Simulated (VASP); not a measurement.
# VRu (Pm-3m) in VASP: notebook

Runs on VRu. Level: PBEsol. Tasks: single point.

All numbers are computed with VASP 6.6.1; they aren't measurements. Logs are shortened: lines on timing, memory, paths and dates and some standing lists are left out, and cuts for length are marked.

**1. The cell of the first run**

Symmetry: Pm-3m, No. 221, cubic system. The conventional cell has a = 2.847 Å, b = 2.847 Å, c = 2.847 Å, α = 90.00°, β = 90.00°, γ = 90.00°. V (site symmetry m-3m) has 8 Ru at 2.47 Å and 6 V at 2.85 Å within 3.3 Å. Within 3.3 Å of Ru (site symmetry m-3m) lie 8 V at 2.47 Å and 6 Ru at 2.85 Å.

**2. Single point, PBEsol, collinear spin, ferromagnetic start (11.54 Å³/atom)**

File INCAR:

```
SYSTEM = VRu
ALGO = Normal ; EDIFF = 1E-6
ENCUT = 520 ; GGA = PS
ISIF = 2 ; ISMEAR = 0
ISPIN = 2 ; LASPH = .TRUE.
LCHARG = .FALSE. ; LMAXMIX = 4
LORBIT = 11 ; LREAL = .FALSE.
LWAVE = .FALSE. ; MAGMOM = 0.3 0
NBANDS = 24 ; NELM = 150
PREC = Accurate ; SIGMA = 0.1
```

File KPOINTS:

```
k-points
0
G
  14 14 14
  0 0 0
```

File POSCAR:

```
VRu
1.0
    2.8472492791      0.0000000000      0.0000000000
    0.0000000000      2.8472492791      0.0000000000
    0.0000000000      0.0000000000      2.8472492791
V Ru
1 1
Direct
    0.5000000000      0.5000000000      0.5000000000
    0.0000000000      0.0000000000      0.0000000000
```

Potentials or basis: VASP PAW PBE potentials, release 64 (V_sv, Ru_pv).

Started as:

```
$ cat potpaw_PBE.64/V_sv/POTCAR potpaw_PBE.64/Ru_pv/POTCAR > POTCAR
$ mpirun -np 1 vasp_std > vasp.out
```

OUTCAR:

```text
SYSTEM = VRu
   EDIFF = 1E-6
   ENCUT = 520
   GGA = PS
   ISIF = 2
   ISMEAR = 0
   ISPIN = 2
   LASPH = .TRUE.
   LORBIT = 11
   LREAL = .FALSE.
   NELM = 150
   PREC = Accurate

 ion  position               nearest neighbor table
   1  0.500  0.500  0.500-   2 2.47   2 2.47   2 2.47   2 2.47   2 2.47   2 2.47   2 2.47   2 2.47

   2  0.000  0.000  0.000-   1 2.47   1 2.47   1 2.47   1 2.47   1 2.47   1 2.47   1 2.47   1 2.47

  LATTYP: Found a simple cubic cell.
 ALAT       =     2.8472492791

  Lattice vectors:

 A1 = (   2.8472492791,   0.0000000000,   0.0000000000)
 A2 = (   0.0000000000,   2.8472492791,   0.0000000000)
 A3 = (   0.0000000000,   0.0000000000,   2.8472492791)

Analysis of symmetry for initial positions (statically):
=====================================================================
 Subroutine PRICEL returns:
 Original cell was already a primitive cell.

 Routine SETGRP: Setting up the symmetry group for a
 simple cubic supercell.

 Subroutine GETGRP returns: Found 48 space group operations
 (whereof 48 operations were pure point group operations)
 out of a pool of 48 trial point group operations.

The static configuration has the point symmetry O_h .

Analysis of symmetry for dynamics (positions and initial velocities):
=====================================================================
 Subroutine PRICEL returns:
 Original cell was already a primitive cell.

 Routine SETGRP: Setting up the symmetry group for a
 simple cubic supercell.

 Subroutine GETGRP returns: Found 48 space group operations
 (whereof 48 operations were pure point group operations)
 out of a pool of 48 trial point group operations.

The dynamic configuration has the point symmetry O_h .

Analysis of structural, dynamic, and magnetic symmetry:
=====================================================================
 Subroutine PRICEL returns:
 Original cell was already a primitive cell.

 Routine SETGRP: Setting up the symmetry group for a
 simple cubic supercell.

 Subroutine GETGRP returns: Found 48 space group operations
 (whereof 48 operations were pure point group operations)
 out of a pool of 48 trial point group operations.

The overall configuration has the point symmetry O_h .

 Subroutine INISYM returns: Found 48 space group operations
 (whereof 48 operations are pure point group operations),
 and found     1 'primitive' translations

----------------------------------------------------------------------------------------

                                     Primitive cell

  volume of cell :      23.0822

  direct lattice vectors                    reciprocal lattice vectors
     2.847249279  0.000000000  0.000000000     0.351216175  0.000000000  0.000000000
     0.000000000  2.847249279  0.000000000     0.000000000  0.351216175  0.000000000
     0.000000000  0.000000000  2.847249279     0.000000000  0.000000000  0.351216175

  length of vectors
     2.847249279  2.847249279  2.847249279     0.351216175  0.351216175  0.351216175

  position of ions in fractional coordinates (direct lattice)
     0.500000000  0.500000000  0.500000000
     0.000000000  0.000000000  0.000000000

  ion indices of the primitive-cell ions
   primitive index   ion index
                 1           1
                 2           2

----------------------------------------------------------------------------------------

 KPOINTS: k-points

Automatic generation of k-mesh.
 Grid dimensions read from file:
 generate k-points for:   14   14   14

 Generating k-lattice:

  Cartesian coordinates                     Fractional coordinates (reciprocal lattice)
     0.025086870  0.000000000  0.000000000     0.071428571  0.000000000  0.000000000
     0.000000000  0.025086870  0.000000000     0.000000000  0.071428571  0.000000000
     0.000000000  0.000000000  0.025086870     0.000000000  0.000000000  0.071428571

  Length of vectors
     0.025086870  0.025086870  0.025086870

  Shift w.r.t. Gamma in fractional coordinates (k-lattice)
     0.000000000  0.000000000  0.000000000

 Subroutine IBZKPT returns following result:
 ===========================================

 Found    120 irreducible k-points:

 Following reciprocal coordinates:
            Coordinates               Weight
  0.000000  0.000000  0.000000      1.000000
  0.071429  0.000000  0.000000      6.000000
  0.142857  0.000000  0.000000      6.000000
  0.214286  0.000000  0.000000      6.000000
  0.285714  0.000000  0.000000      6.000000
  0.357143  0.000000  0.000000      6.000000
[... 16 lines left out ...]
  0.285714  0.214286  0.000000     24.000000
  0.357143  0.214286  0.000000     24.000000
 [... further k-points ...]
   k-points           NKPTS =    120   k-points in BZ     NKDIM =    120   number of bands    NBANDS=     24
   number of dos      NEDOS =    301   number of ions     NIONS =      2
   total plane-waves  NPLWV =  13824
   dimension x,y,z NGX =    24 NGY =   24 NGZ =   24
   dimension x,y,z NGXF=    48 NGYF=   48 NGZF=   48
   ions per type =               1   1
   NGX,Y,Z   is equivalent  to a cutoff of  14.01, 14.01, 14.01 a.u.
   NGXF,Y,Z  is equivalent  to a cutoff of  28.03, 28.03, 28.03 a.u.
 SYSTEM =  VRu
   PREC   = accura    normal or accurate (medium, high low for compatibility)
   ISTART =      0    job   : 0-new  1-cont  2-samecut
   ICHARG =      2    charge: 1-file 2-atom 10-const
   ISPIN  =      2    spin polarized calculation?
   LNONCOLLINEAR =      F non collinear calculations
   LSORBIT =      F    spin-orbit coupling
   LASPH  =      T    aspherical Exc in radial PAW
   ENCUT  =  520.0 eV  38.22 Ry    6.18 a.u.   5.29  5.29  5.29*2*pi/ulx,y,z
   NELM   =    150;   NELMIN=  2; NELMDL= -5     # of ELM steps
   EDIFF  = 0.1E-05   stopping-criterion for ELM
   LREAL  =      F    real-space projection
   EDIFFG = 0.1E-04   stopping-criterion for IOM
   NSW    =      0    number of steps for IOM
   IBRION =     -1    ionic relax: 0-MD 1-quasi-New 2-CG
   NFREE  =      0    steps in history (QN), initial steepest desc. (CG)
   ISIF   =      2    stress and relaxation
   ISYM   =      2    0-nonsym 1-usesym 2-fastsym
   POTIM  = 0.5000    time-step for ionic-motion
   TEBEG  =    0.0;   TEEND  =   0.0 temperature during run
   PSTRESS=    0.0 pullay stress
   NELECT =      27.0000    total number of electrons
   NUPDOWN=      -1.0000    fix difference up-down
   EMIN   =  10.00;   EMAX   =-10.00  energy-range for DOS
   EFERMI =   0.00;   METHOD = LEGACY
   ISMEAR =     0;   SIGMA  =   0.10  broadening in eV -4-tet -1-fermi 0-gaus
   EFERMI_NEDOS =   21; number of points for ismear=-14 and -15
   IALGO  =     38    algorithm
   IMIX   =      4    mixing-type and parameters
     AMIX     =   0.40;   BMIX     =  1.00
     AMIX_MAG =   1.60;   BMIX_MAG =  1.00
  volume/ion in A,a.u.               =      11.54        77.88
  Fermi-wavevector in a.u.,A,eV,Ry     =   1.724926  3.259638 40.482386  2.975371
  Thomas-Fermi vector in A             =   2.800523
   LORBIT       =     11    0 simple, 1 ext, 2 COOP (PROOUT), +10 PAW based schemes
   GGA     = PS    functional components
   LHFCALC =     F    Hartree Fock is set to
   AEXX    =    0.0000 exact exchange contribution
   IVDW    =     0    specifies the selected vdW correction
   LEPSILON=     F    determine dielectric tensor
   LRPA    =     F    only Hartree local field effects (RPA)
 spin polarized calculation
 Gauss-broadening in eV      SIGMA  =   0.10
  energy-cutoff  :      520.00
  volume of cell :       23.08
 maximum number of plane-waves:       639
 NGX is ok and might be reduce to    24
   NGX = 11   NGY = 11   NGZ = 11

 number of electron      26.9999992 magnetization       0.0063467

 Free energy of the ion-electron system (eV)
  ---------------------------------------------------
  ext. energy  EPLUGINS =         0.00000000
  ---------------------------------------------------
  free energy    TOTEN  =       -19.83028388 eV

  energy without entropy =      -19.81637154  energy(sigma->0) =      -19.82332771

 E-fermi :  14.5335     XC(G=0): -14.6441

 val. band max:       14.5285276686   @ k =   0.3571   0.0000   0.0000
 cond. band min:      14.5335565388   @ k =   0.3571   0.0000   0.0000
 fundamental gap:      0.0050288702
 Fermi energy:        14.5334767852

 spin component 1

 k-point     1 :       0.0000    0.0000    0.0000
  band No.  band energies     occupation
      1     -49.9895      1.00000
      2     -28.9357      1.00000
      3     -28.9357      1.00000
      4     -28.9357      1.00000
      5     -23.7886      1.00000
      6     -23.7886      1.00000
[... 16 lines left out ...]
     23      33.1785      0.00000
     24      33.1785      0.00000
[... 598 lines left out ...]
      2     -29.1861      1.00000
      3     -29.0296      1.00000
      4     -28.8580      1.00000
      5     -24.0452      1.00000
      6     -23.8886      1.00000
[... 16 lines left out ...]
     23      31.7601      0.00000
     24      31.8160      0.00000

 [... further k-points ...]

 spin component 2

 k-point     1 :       0.0000    0.0000    0.0000
  band No.  band energies     occupation
      1     -49.9835      1.00000
      2     -28.9358      1.00000
      3     -28.9358      1.00000
      4     -28.9358      1.00000
      5     -23.7827      1.00000
      6     -23.7827      1.00000
[... 16 lines left out ...]
     23      33.1797      0.00000
     24      33.1797      0.00000
[... 598 lines left out ...]
      2     -29.1862      1.00000
      3     -29.0297      1.00000
      4     -28.8582      1.00000
      5     -24.0393      1.00000
      6     -23.8827      1.00000
[... 16 lines left out ...]
     23      31.7623      0.00000
     24      31.8171      0.00000

 [... further k-points ...]

------------------------ aborting loop because EDIFF is reached ----------------------------------------

  FORCE on cell =-STRESS in cart. coord.  units (eV):
  Direction    XX          YY          ZZ          XY          YZ          ZX
  --------------------------------------------------------------------------------------
  -------------------------------------------------------------------------------------
  Total        6.7466266      6.7466266      6.7466266      0.0000000      0.0000000      0.0000000
  in kB      468.2963613    468.2963613    468.2963613      0.0000000      0.0000000      0.0000000
  external PRESSURE =     468.2963613 kB  Pullay stress =       0.0000000 kB

 VOLUME and BASIS-vectors are now :
 -----------------------------------------------------------------------------
  energy-cutoff  :      520.00
  volume of cell :       23.08
      direct lattice vectors                 reciprocal lattice vectors
     2.847249279  0.000000000  0.000000000     0.351216175  0.000000000  0.000000000
     0.000000000  2.847249279  0.000000000     0.000000000  0.351216175  0.000000000
     0.000000000  0.000000000  2.847249279     0.000000000  0.000000000  0.351216175

 POSITION                                       TOTAL-FORCE (eV/Angst)
 -----------------------------------------------------------------------------------
      1.42362      1.42362      1.42362         0.000000      0.000000      0.000000
      0.00000      0.00000      0.00000         0.000000      0.000000      0.000000
 -----------------------------------------------------------------------------------
    total drift:                                0.000000      0.000000     -0.000000

  FREE ENERGIE OF THE ION-ELECTRON SYSTEM (eV)
  ---------------------------------------------------
  free  energy   TOTEN  =       -19.8302838844 eV

  energy  without entropy=      -19.8163715404  energy(sigma->0) =      -19.82332771

 total charge

# of ion       s       p       d       tot
------------------------------------------
    1        2.385   6.346   3.218  11.950
    2        0.474   6.392   6.171  13.036
--------------------------------------------------
tot          2.859  12.738   9.389  24.986

 magnetization (x)

# of ion       s       p       d       tot
------------------------------------------
    1        0.000   0.000   0.005   0.005
    2       -0.000   0.000  -0.000  -0.000
--------------------------------------------------
tot          0.000   0.000   0.005   0.005
```

Run time: 74 s. Hardware: 1 thread of AMD EPYC 9R14 (Zen 4), shared host; peak memory 0.19 GiB.

What came out:

```
Free energy                                           : -19.8303 eV
Pressure                                              : 46.8 GPa
Net moment                                            : 0.01 μB per cell
Valence electrons inside the program's atomic spheres : V 11.95; Ru 13.04
```

Caveat: the cell stands under pressure; an empty level that is flat over the whole mesh marks a ghost state of the potentials, not a band; the PAW data sets were made with another functional, which shifts forces and pressure a little.

**3. Single point, PBEsol, collinear spin, ferromagnetic start (11.93 Å³/atom)**

This run uses another cell than the first one, of 11.93 Å³/atom.

File INCAR:

```
PREC = Accurate ; ENCUT = 520
EDIFF = 1E-7 ; ISMEAR = 0
SIGMA = 0.1 ; LREAL = False
LASPH = True ; NELM = 150
ALGO = Normal ; ISIF = 2
LWAVE = False ; LCHARG = True
ISPIN = 2 ; MAGMOM = 0.3 0
LORBIT = 11 ; LMAXMIX = 4
GGA = PS ; LELF = True
LVHAR = True ; NBANDS = 24
```

File KPOINTS:

```
regular mesh
0
Gamma
  14 14 14
```

File POSCAR:

```
VRu
1.0
    2.8792435219      0.0000000000      0.0000000000
    0.0000000000      2.8792435219      0.0000000000
    0.0000000000      0.0000000000      2.8792435219
V Ru
1 1
Direct
    0.5000000000      0.5000000000      0.5000000000
    0.0000000000      0.0000000000      0.0000000000
```

Potentials or basis: VASP PAW PBE potentials, release 64 (V_sv, Ru_pv).

Started as:

```
$ cat potpaw_PBE.64/V_sv/POTCAR potpaw_PBE.64/Ru_pv/POTCAR > POTCAR
$ mpirun -np 1 vasp_std > vasp.out
```

Wall time 1.7 min (1 thread of AMD EPYC 9R14 (Zen 4), shared host); peak memory 0.19 GiB.

Results (log left out):

```
Free energy                                           : -20.0236 eV
Pressure                                              : 32.1 GPa
Net moment                                            : 0.00 μB per cell
Valence electrons inside the program's atomic spheres : V 11.86; Ru 12.96
```

Levels at points of the mesh, in eV from the Fermi level:
Spin up:
| k point | band 10 | band 11 | band 12 | band 13 | band 14 | band 15 | band 16 | band 17 |
| --- | --- | --- | --- | --- | --- | --- | --- | --- |
| (0.00, 0.00, 0.00) | -6.74 | -2.45 | -2.45 | -2.45 | 0.73 | 0.73 | 2.67 | 2.67 |
| (0.50, 0.00, 0.00) | -4.10 | -2.61 | -2.61 | -2.34 | -1.02 | -0.50 | -0.50 | 0.72 |
| (0.50, 0.50, 0.00) | -4.44 | -4.44 | 0.31 | 0.43 | 1.02 | 1.07 | 1.07 | 1.78 |
| (0.50, 0.50, 0.50) | -4.81 | -2.48 | -2.48 | -2.48 | 0.43 | 0.43 | 1.87 | 1.87 |
Spin down:
```csv
k point,band 10,band 11,band 12,band 13,band 14,band 15,band 16,band 17
"(0.00, 0.00, 0.00)",-6.74,-2.45,-2.45,-2.45,0.73,0.73,2.67,2.67
"(0.50, 0.00, 0.00)",-4.10,-2.61,-2.61,-2.34,-1.02,-0.50,-0.50,0.72
"(0.50, 0.50, 0.00)",-4.44,-4.44,0.31,0.43,1.02,1.07,1.07,1.78
"(0.50, 0.50, 0.50)",-4.81,-2.48,-2.48,-2.48,0.43,0.43,1.87,1.87
```

Caveat: the cell stands under pressure; the PAW data sets were made with another functional, which shifts forces and pressure a little.
